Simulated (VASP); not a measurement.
## HfZn2: single point with PBE

The system is HfZn2.

```xyz
6
Lattice="0.0000 3.6600 3.6600 3.6600 0.0000 3.6600 3.6600 3.6600 0.0000" Properties=species:S:1:pos:R:3 pbc="T T T"
Hf    1.8300    1.8300    1.8300
Hf    0.0000    0.0000    0.0000
Zn    2.7450    4.5750    2.7450
Zn    2.7450    2.7450    4.5750
Zn    4.5750    2.7450    2.7450
Zn    4.5750    4.5750    4.5750
```

```
Program             : VASP 6.6.1
Task                : single point
Functional          : PBE
Potentials or basis : VASP PAW PBE potentials, release 64 (Hf_pv, Zn)
Cutoff              : 520 eV
k mesh              : 6 × 6 × 6
Occupations         : gaussian, width 0.05 eV
Spin                : no spin polarisation
```

The pressure is 1.5 GPa. The band gap on the k mesh is none (metal or under the smearing width).

Levels at points of the mesh, in eV from the Fermi level:
```
           k point  band 31  band 32  band 33  band 34  band 35  band 36  band 37  band 38  band 39  band 40
(0.00, 0.00, 0.00)    -1.73    -1.73    -1.73    -1.07    -1.07    -1.07     2.34     3.89     3.89     3.89
(0.50, 0.00, 0.00)    -2.17    -0.80    -0.80    -0.16    -0.07    -0.07     2.98     2.98     3.72     4.49
(0.50, 0.50, 0.00)    -2.51    -2.51     0.44     0.44     0.80     0.80     2.55     2.55     2.71     2.71
```

Wall time 69 s on 1 thread of Intel(R) Xeon(R) Platinum 8375C CPU @ 2.90GHz (Ice Lake), with other jobs on the host, peak memory 0.26 GiB.

Spin-orbit coupling is left out, which matters for the levels of Hf.
